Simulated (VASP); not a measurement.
K2Br2F7 (a cell with a defect): single point with PBE

Crystal: K2Br2F7 (a cell with a defect).

```
CELL_PARAMETERS angstrom
0.00000 6.18070 0.00000
6.18070 0.00000 0.00000
3.09035 3.09035 -5.59864
ATOMIC_POSITIONS crystal
Br 0.49676 0.99572 0.00232
Br 0.99741 0.49634 0.00125
K 0.73938 0.74951 0.50740
K 0.25059 0.23830 0.50739
F 0.52641 0.02535 0.24963
F 0.03432 0.21910 0.24551
F 0.72019 0.53325 0.24551
F 0.96737 0.77417 0.75547
F 0.45632 0.95528 0.76451
F 0.27524 0.46627 0.75549
F 0.82318 0.32212 0.71210
```

```
Program             : VASP 6.6.1
Task                : single point
Functional          : PBE
Potentials or basis : VASP PAW PBE potentials, release 64 (Br, K_sv, F)
Cutoff              : 520 eV
k mesh              : 3 × 3 × 3
Occupations         : fermi-dirac, width 0.1 eV
Spin                : no spin polarisation
```

- Pressure: 1.4 GPa
- Largest force: 0.045 eV/Å
- Band gap on the k mesh: none (metal or under the smearing width)

Forces on the atoms (eV/Å):
```
Br   0.006  0.007  0.002
Br  -0.002 -0.002 -0.003
K    0.006  0.000  0.005
K    0.000  0.005  0.005
F    0.018  0.018 -0.028
F   -0.021  0.023 -0.027
F    0.023 -0.021 -0.027
F    0.023 -0.024  0.031
F   -0.028 -0.028  0.020
F   -0.024  0.022  0.031
F    0.000  0.000 -0.007
```

Stress tensor (GPa, compression positive):
```
 1.52 -0.46 -0.08
-0.46  1.52 -0.08
-0.08 -0.08  1.14
```

Levels at points of the mesh, in eV from the Fermi level:
```
           k point  band 39  band 40  band 41  band 42  band 43  band 44
(0.00, 0.00, 0.00)    -0.95    -0.81     0.03     2.89     2.89     3.38
```

Wall time 2.4 min on 1 thread of Intel(R) Xeon(R) 6975P-C (Granite Rapids), on a shared host, peak memory 0.42 GiB.

Caveat: the k mesh is coarse (spacing up to 0.39 Å⁻¹), so the values aren't converged; an odd number of electrons without spin polarisation forces a metal; a magnetic or distorted state may lie lower.
